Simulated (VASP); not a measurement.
# Li3Ag in VASP: relaxation of the atoms with PBE+dDsC

Aim: the relaxation of the atoms of Li3Ag with PBE+dDsC.

Program: VASP 6.6.1. These are calculated values, not measurements. Logs are shortened: lines on timing, memory, paths and dates and some standing lists are left out, and cuts for length are marked.

## (1) The cell of the first run

The cell holds a slab with vacuum, 12 atoms: a = 4.218 Å, b = 4.218 Å, c = 24.171 Å, α = 90.00°, β = 90.00°, γ = 90.00°.

## (2) Relaxation of the atoms, PBE+dDsC (the (0 0 1) slab of Li3Ag, cut from the database cell, not relaxed)

The input, INCAR:

```
SYSTEM = Li3Ag
PREC = Accurate
ENCUT = 520
EDIFF = 1E-6
ISMEAR = 0
SIGMA = 0.05
LREAL = .False.
LASPH = .True.
NELM = 80
ALGO = Normal
ISIF = 2
LWAVE = .False.
LCHARG = .False.
LDIPOL = .True.
IDIPOL = 3
DIPOL = 0.5 0.5 0.500
GGA = PE
IVDW = 4
IBRION = 2
NSW = 60
EDIFFG = -0.01
```

The input, KPOINTS:

```
regular mesh
0
Gamma
  6 6 1
  0 0 0
```

The input, POSCAR:

```
Li3Ag
1.0
    4.2182491000      0.0000000000      0.0000000000
    0.0000000000      4.2182491000      0.0000000000
    0.0000000000      0.0000000000     24.1714603250
Li Ag
9 3
Selective dynamics
Direct
    0.0000000000      0.5000000000      0.3102832803  F F F
    0.5000000000      0.0000000000      0.3102832803  F F F
    0.0000000000      0.0000000000      0.3861699682  F F F
    0.5000000000      0.0000000000      0.4620566561  F F F
    0.0000000000      0.5000000000      0.4620566561  F F F
    0.5000000000      0.5000000000      0.5379433439  T T T
    0.0000000000      0.5000000000      0.6138300318  T T T
    0.5000000000      0.0000000000      0.6138300318  T T T
    0.0000000000      0.0000000000      0.6897167197  T T T
    0.5000000000      0.5000000000      0.3861699682  F F F
    0.0000000000      0.0000000000      0.5379433439  T T T
    0.5000000000      0.5000000000      0.6897167197  T T T
```

Potentials or basis: VASP PAW PBE potentials, release 64 (Li_sv, Ag).

Launch:

```bash
$ cat potpaw_PBE.64/Li_sv/POTCAR potpaw_PBE.64/Ag/POTCAR > POTCAR
$ mpirun -np 1 vasp_std > vasp.out
```

OUTCAR:

```text
SYSTEM = Li3Ag
   PREC = Accurate
   ENCUT = 520
   EDIFF = 1E-6
   ISMEAR = 0
   LREAL = .False.
   LASPH = .True.
   NELM = 80
   ISIF = 2
   GGA = PE
   IVDW = 4
   IBRION = 2
   NSW = 60
   EDIFFG = -0.01
  IVDW =   4

 ion  position               nearest neighbor table
   1  0.000  0.500  0.310-  10 2.80  10 2.80
   2  0.500  0.000  0.310-  10 2.80  10 2.80
   3  0.000  0.000  0.386-  10 2.98  10 2.98  10 2.98  10 2.98
   4  0.500  0.000  0.462-  11 2.80  11 2.80  10 2.80  10 2.80
   5  0.000  0.500  0.462-  11 2.80  11 2.80  10 2.80  10 2.80
   6  0.500  0.500  0.538-  11 2.98  11 2.98  11 2.98  11 2.98
   7  0.000  0.500  0.614-  11 2.80  12 2.80  11 2.80  12 2.80
   8  0.500  0.000  0.614-  11 2.80  12 2.80  12 2.80  11 2.80
   9  0.000  0.000  0.690-  12 2.98  12 2.98  12 2.98  12 2.98
  10  0.500  0.500  0.386-   1 2.80   2 2.80   4 2.80   5 2.80   2 2.80   4 2.80   1 2.80   5 2.80
                             3 2.98   3 2.98   3 2.98   3 2.98
  11  0.000  0.000  0.538-   4 2.80   5 2.80   5 2.80   4 2.80   7 2.80   7 2.80   8 2.80   8 2.80
                             6 2.98   6 2.98   6 2.98   6 2.98
  12  0.500  0.500  0.690-   7 2.80   8 2.80   8 2.80   7 2.80   9 2.98   9 2.98   9 2.98   9 2.98

  LATTYP: Found a simple tetragonal cell.
 ALAT       =     4.2182491000
 C/A-ratio  =     5.7302116949

  Lattice vectors:

 A1 = (   4.2182491000,   0.0000000000,   0.0000000000)
 A2 = (   0.0000000000,   4.2182491000,   0.0000000000)
 A3 = (   0.0000000000,   0.0000000000,  24.1714603250)

Analysis of symmetry for initial positions (statically):
=====================================================================
 Subroutine PRICEL returns:
 Original cell was already a primitive cell.

 Routine SETGRP: Setting up the symmetry group for a
 simple tetragonal supercell.

 Subroutine GETGRP returns: Found  8 space group operations
 (whereof  8 operations were pure point group operations)
 out of a pool of 16 trial point group operations.

The static configuration has the point symmetry C_4v.

Analysis of symmetry for dynamics (positions and initial velocities):
=====================================================================
 Subroutine PRICEL returns:
 Original cell was already a primitive cell.

 Routine SETGRP: Setting up the symmetry group for a
 simple tetragonal supercell.

 Subroutine GETGRP returns: Found  8 space group operations
 (whereof  8 operations were pure point group operations)
 out of a pool of 16 trial point group operations.

The dynamic configuration has the point symmetry C_4v.

Analysis of constrained symmetry for selective dynamics:
=====================================================================
 Subroutine PRICEL returns:
 Original cell was already a primitive cell.

 Routine SETGRP: Setting up the symmetry group for a
 simple tetragonal supercell.

 Subroutine GETGRP returns: Found  8 space group operations
 (whereof  8 operations were pure point group operations)
 out of a pool of 16 trial point group operations.

The constrained configuration has the point symmetry C_4v.

 Subroutine INISYM returns: Found  8 space group operations
 (whereof  8 operations are pure point group operations),
 and found     1 'primitive' translations

----------------------------------------------------------------------------------------

                                     Primitive cell

  volume of cell :     430.0979

  direct lattice vectors                    reciprocal lattice vectors
     4.218249100  0.000000000  0.000000000     0.237065184  0.000000000  0.000000000
     0.000000000  4.218249100  0.000000000     0.000000000  0.237065184  0.000000000
     0.000000000  0.000000000 24.171460325     0.000000000  0.000000000  0.041371104

  length of vectors
     4.218249100  4.218249100 24.171460325     0.237065184  0.237065184  0.041371104

  position of ions in fractional coordinates (direct lattice)
     0.000000000  0.500000000  0.310283280
     0.500000000  0.000000000  0.310283280
     0.000000000  0.000000000  0.386169968
     0.500000000  0.000000000  0.462056656
     0.000000000  0.500000000  0.462056656
     0.500000000  0.500000000  0.537943344
     0.000000000  0.500000000  0.613830032
     0.500000000  0.000000000  0.613830032
     0.000000000  0.000000000  0.689716720
     0.500000000  0.500000000  0.386169968
     0.000000000  0.000000000  0.537943344
     0.500000000  0.500000000  0.689716720

[... 52 lines left out ...]
  0.500000  0.500000  0.000000      1.000000
   k-points           NKPTS =     10   k-points in BZ     NKDIM =     10   number of bands    NBANDS=     37
   number of dos      NEDOS =    301   number of ions     NIONS =     12
   total plane-waves  NPLWV = 184320
   dimension x,y,z NGX =    32 NGY =   32 NGZ =  180
   dimension x,y,z NGXF=    64 NGYF=   64 NGZF=  360
   ions per type =               9   3
   NGX,Y,Z   is equivalent  to a cutoff of  12.61, 12.61, 12.38 a.u.
   NGXF,Y,Z  is equivalent  to a cutoff of  25.22, 25.22, 24.76 a.u.
 SYSTEM =  Li3Ag
   PREC   = accura    normal or accurate (medium, high low for compatibility)
   ISTART =      0    job   : 0-new  1-cont  2-samecut
   ICHARG =      2    charge: 1-file 2-atom 10-const
   ISPIN  =      1    spin polarized calculation?
   LNONCOLLINEAR =      F non collinear calculations
   LSORBIT =      F    spin-orbit coupling
   LASPH  =      T    aspherical Exc in radial PAW
   ENCUT  =  520.0 eV  38.22 Ry    6.18 a.u.   7.84  7.84 44.94*2*pi/ulx,y,z
   NELM   =     80;   NELMIN=  2; NELMDL= -5     # of ELM steps
   EDIFF  = 0.1E-05   stopping-criterion for ELM
   LREAL  =      F    real-space projection
   EDIFFG = -.1E-01   stopping-criterion for IOM
   NSW    =     60    number of steps for IOM
   IBRION =      2    ionic relax: 0-MD 1-quasi-New 2-CG
   NFREE  =      1    steps in history (QN), initial steepest desc. (CG)
   ISIF   =      2    stress and relaxation
   ISYM   =      2    0-nonsym 1-usesym 2-fastsym
   POTIM  = 0.5000    time-step for ionic-motion
   TEBEG  =    0.0;   TEEND  =   0.0 temperature during run
   PSTRESS=    0.0 pullay stress
   NELECT =      60.0000    total number of electrons
   NUPDOWN=      -1.0000    fix difference up-down
   EMIN   =  10.00;   EMAX   =-10.00  energy-range for DOS
   EFERMI =   0.00;   METHOD = LEGACY
   ISMEAR =     0;   SIGMA  =   0.05  broadening in eV -4-tet -1-fermi 0-gaus
   EFERMI_NEDOS =   21; number of points for ismear=-14 and -15
   IALGO  =     38    algorithm
   IMIX   =      4    mixing-type and parameters
     AMIX     =   0.40;   BMIX     =  1.00
     AMIX_MAG =   1.60;   BMIX_MAG =  1.00
  volume/ion in A,a.u.               =      35.84       241.87
  Fermi-wavevector in a.u.,A,eV,Ry     =   0.849056  1.604482  9.808378  0.720895
  Thomas-Fermi vector in A             =   1.964816
   LORBIT       =      0    0 simple, 1 ext, 2 COOP (PROOUT), +10 PAW based schemes
   GGA     = PE    functional components
   LHFCALC =     F    Hartree Fock is set to
   AEXX    =    0.0000 exact exchange contribution
   IVDW    =     4    specifies the selected vdW correction
   LEPSILON=     F    determine dielectric tensor
   LRPA    =     F    only Hartree local field effects (RPA)
 conjugate gradient relaxation of ions
 non-spin polarized calculation
 Gauss-broadening in eV      SIGMA  =   0.05
  energy-cutoff  :      520.00
  volume of cell :      430.10
 maximum number of plane-waves:     11630
 NGX is ok and might be reduce to    32
   NGX = 15   NGY = 15   NGZ = 89

--------------------------------------- Ionic step        1  -------------------------------------------

 number of electron      59.9999936 magnetization

 Free energy of the ion-electron system (eV)
  ---------------------------------------------------
  ext. energy  EPLUGINS =         0.00000000
  ---------------------------------------------------
  free energy    TOTEN  =       -25.84757782 eV

  energy without entropy =      -25.84043565  energy(sigma->0) =      -25.84400673

------------------------ aborting loop because EDIFF is reached ----------------------------------------

 vacuum level on the upper side and lower side of the slab       (xc-potential included)         0.011        -0.321

  dDsC method for vdW energy calculation

  Number of pair interactions contributing to vdW energy:   93320

  Edisp (eV):   -1.02863
[... 139 lines left out ...]
  FREE ENERGIE OF THE ION-ELECTRON SYSTEM (eV)
  ---------------------------------------------------
  free  energy   TOTEN  =       -26.9221616968 eV

  energy  without entropy=      -26.9155403658  energy(sigma->0) =      -26.91885103

[... ionic steps 4 to 12 ...]

--------------------------------------- Ionic step       13  -------------------------------------------

 number of electron      59.9999936 magnetization

------------------------ aborting loop because EDIFF is reached ----------------------------------------
[... 93 lines left out ...]
  FREE ENERGIE OF THE ION-ELECTRON SYSTEM (eV)
  ---------------------------------------------------
  free  energy   TOTEN  =       -26.9908866360 eV

  energy  without entropy=      -26.9857133970  energy(sigma->0) =      -26.98830002

 dipolmoment           0.000000      0.000000     -0.038423 electrons x Angstroem

--------------------------------------- Ionic step       15  -------------------------------------------

 number of electron      59.9999931 magnetization

 dipolmoment           0.000000      0.000000      0.002445 electrons x Angstroem

 Free energy of the ion-electron system (eV)
  ---------------------------------------------------
  ext. energy  EPLUGINS =         0.00000000
  ---------------------------------------------------
  free energy    TOTEN  =       -25.95011552 eV

  energy without entropy =      -25.94495747  energy(sigma->0) =      -25.94753650

 E-fermi :  -0.1461     XC(G=0):  -4.8498

 val. band max:       -0.1501989299   @ k =   0.5000   0.5000   0.0000
 cond. band min:      -0.1353665726   @ k =   0.5000   0.0000   0.0000
 fundamental gap:      0.0148323573
 Fermi energy:        -0.1460656920

 k-point     1 :       0.0000    0.0000    0.0000
  band No.  band energies     occupation
      1     -47.4337      2.00000
      2     -47.0591      2.00000
      3     -47.0428      2.00000
      4     -46.6072      2.00000
      5     -46.5138      2.00000
      6     -46.3309      2.00000
[... 389 lines left out ...]
     36      -0.1070      0.26940
     37       1.7042      0.00000

------------------------ aborting loop because EDIFF is reached ----------------------------------------

 vacuum level on the upper side and lower side of the slab       (xc-potential included)        -0.214        -0.244

  Hirshfeld-DOM and Hirshfeld charges and relative Volumes:
            ion         q(e)           q(e)           rel_vol
   -----------------------------------------------------------
      1     Li          0.040          0.026          1.908
      2     Li          0.040          0.026          1.753
      3     Li         -0.023         -0.048          1.438
      4     Li         -0.007         -0.034          1.279
      5     Li         -0.006         -0.034          1.220
      6     Li          0.012         -0.021          1.399
      7     Li         -0.020         -0.047          1.317
      8     Li         -0.019         -0.047          1.252
      9     Li          0.102          0.069          1.625
     10     Ag         -0.052          0.033          1.358
     11     Ag          0.001          0.077          1.347
     12     Ag         -0.068          0.001          1.298
[... 41 lines left out ...]
  FREE ENERGIE OF THE ION-ELECTRON SYSTEM (eV)
  ---------------------------------------------------
  free  energy   TOTEN  =       -26.9910560867 eV

  energy  without entropy=      -26.9858980316  energy(sigma->0) =      -26.98847706

 reached required accuracy - stopping structural energy minimisation

 vacuum level on the upper side and lower side of the slab         2.897         2.876
```

It took 23 min on 1 thread of AMD EPYC 9R45 (Zen 5), shared host; peak memory 0.52 GiB.

Results:

```
Free energy                : -26.9911 eV
Energy gained by relaxing  : 9.6 meV/atom
Ionic steps                : 15
Band gap on the k mesh     : none (metal or under the smearing width)
Hirshfeld charges          : Li +0.04, -0.02, -0.01, +0.01, +0.10; Ag -0.05, +0.00, -0.07 e
Dispersion energy per atom : -0.087 eV
```

Step by step:
```csv
step,energy change (eV),largest force (eV/Å),pressure (GPa)
1,0.0000,0.3883,-0.40
2,-0.0128,0.3638,-0.39
3,-0.0460,0.2924,-0.38
4,-0.0887,0.1568,-0.36
5,-0.0724,0.4315,-0.29
6,-0.0977,0.1566,-0.35
7,-0.1028,0.1571,-0.36
8,-0.1072,0.1581,-0.39
9,-0.1085,0.1600,-0.40
10,-0.1098,0.1633,-0.41
11,-0.1107,0.1617,-0.43
12,-0.1121,0.1585,-0.47
13,-0.1130,0.1575,-0.48
14,-0.1147,0.1531,-0.52
15,-0.1148,0.1526,-0.52
```

Final structure:
```yaml
crystal:
  lattice:
    - [4.21825, 0.00000, 0.00000]
    - [0.00000, 4.21825, 0.00000]
    - [0.00000, 0.00000, 24.17146]
  atoms:
    - { symbol: Li, position: [0.00000, 0.50000, 0.31028] }
    - { symbol: Li, position: [0.50000, 0.00000, 0.31028] }
    - { symbol: Li, position: [0.00000, 0.00000, 0.38617] }
    - { symbol: Li, position: [0.50000, 0.00000, 0.46206] }
    - { symbol: Li, position: [0.00000, 0.50000, 0.46206] }
    - { symbol: Li, position: [0.50000, 0.50000, 0.53890] }
    - { symbol: Li, position: [0.00000, 0.50000, 0.61697] }
    - { symbol: Li, position: [0.50000, 0.00000, 0.61697] }
    - { symbol: Li, position: [0.00000, 0.00000, 0.70761] }
    - { symbol: Ag, position: [0.50000, 0.50000, 0.38617] }
    - { symbol: Ag, position: [0.00000, 0.00000, 0.53829] }
    - { symbol: Ag, position: [0.50000, 0.50000, 0.68677] }
```

Caveat: the cutoff is under 1.25 times the usual one of these potentials, so pressure, stress and relaxed cells hold a basis-set (Pulay) error.
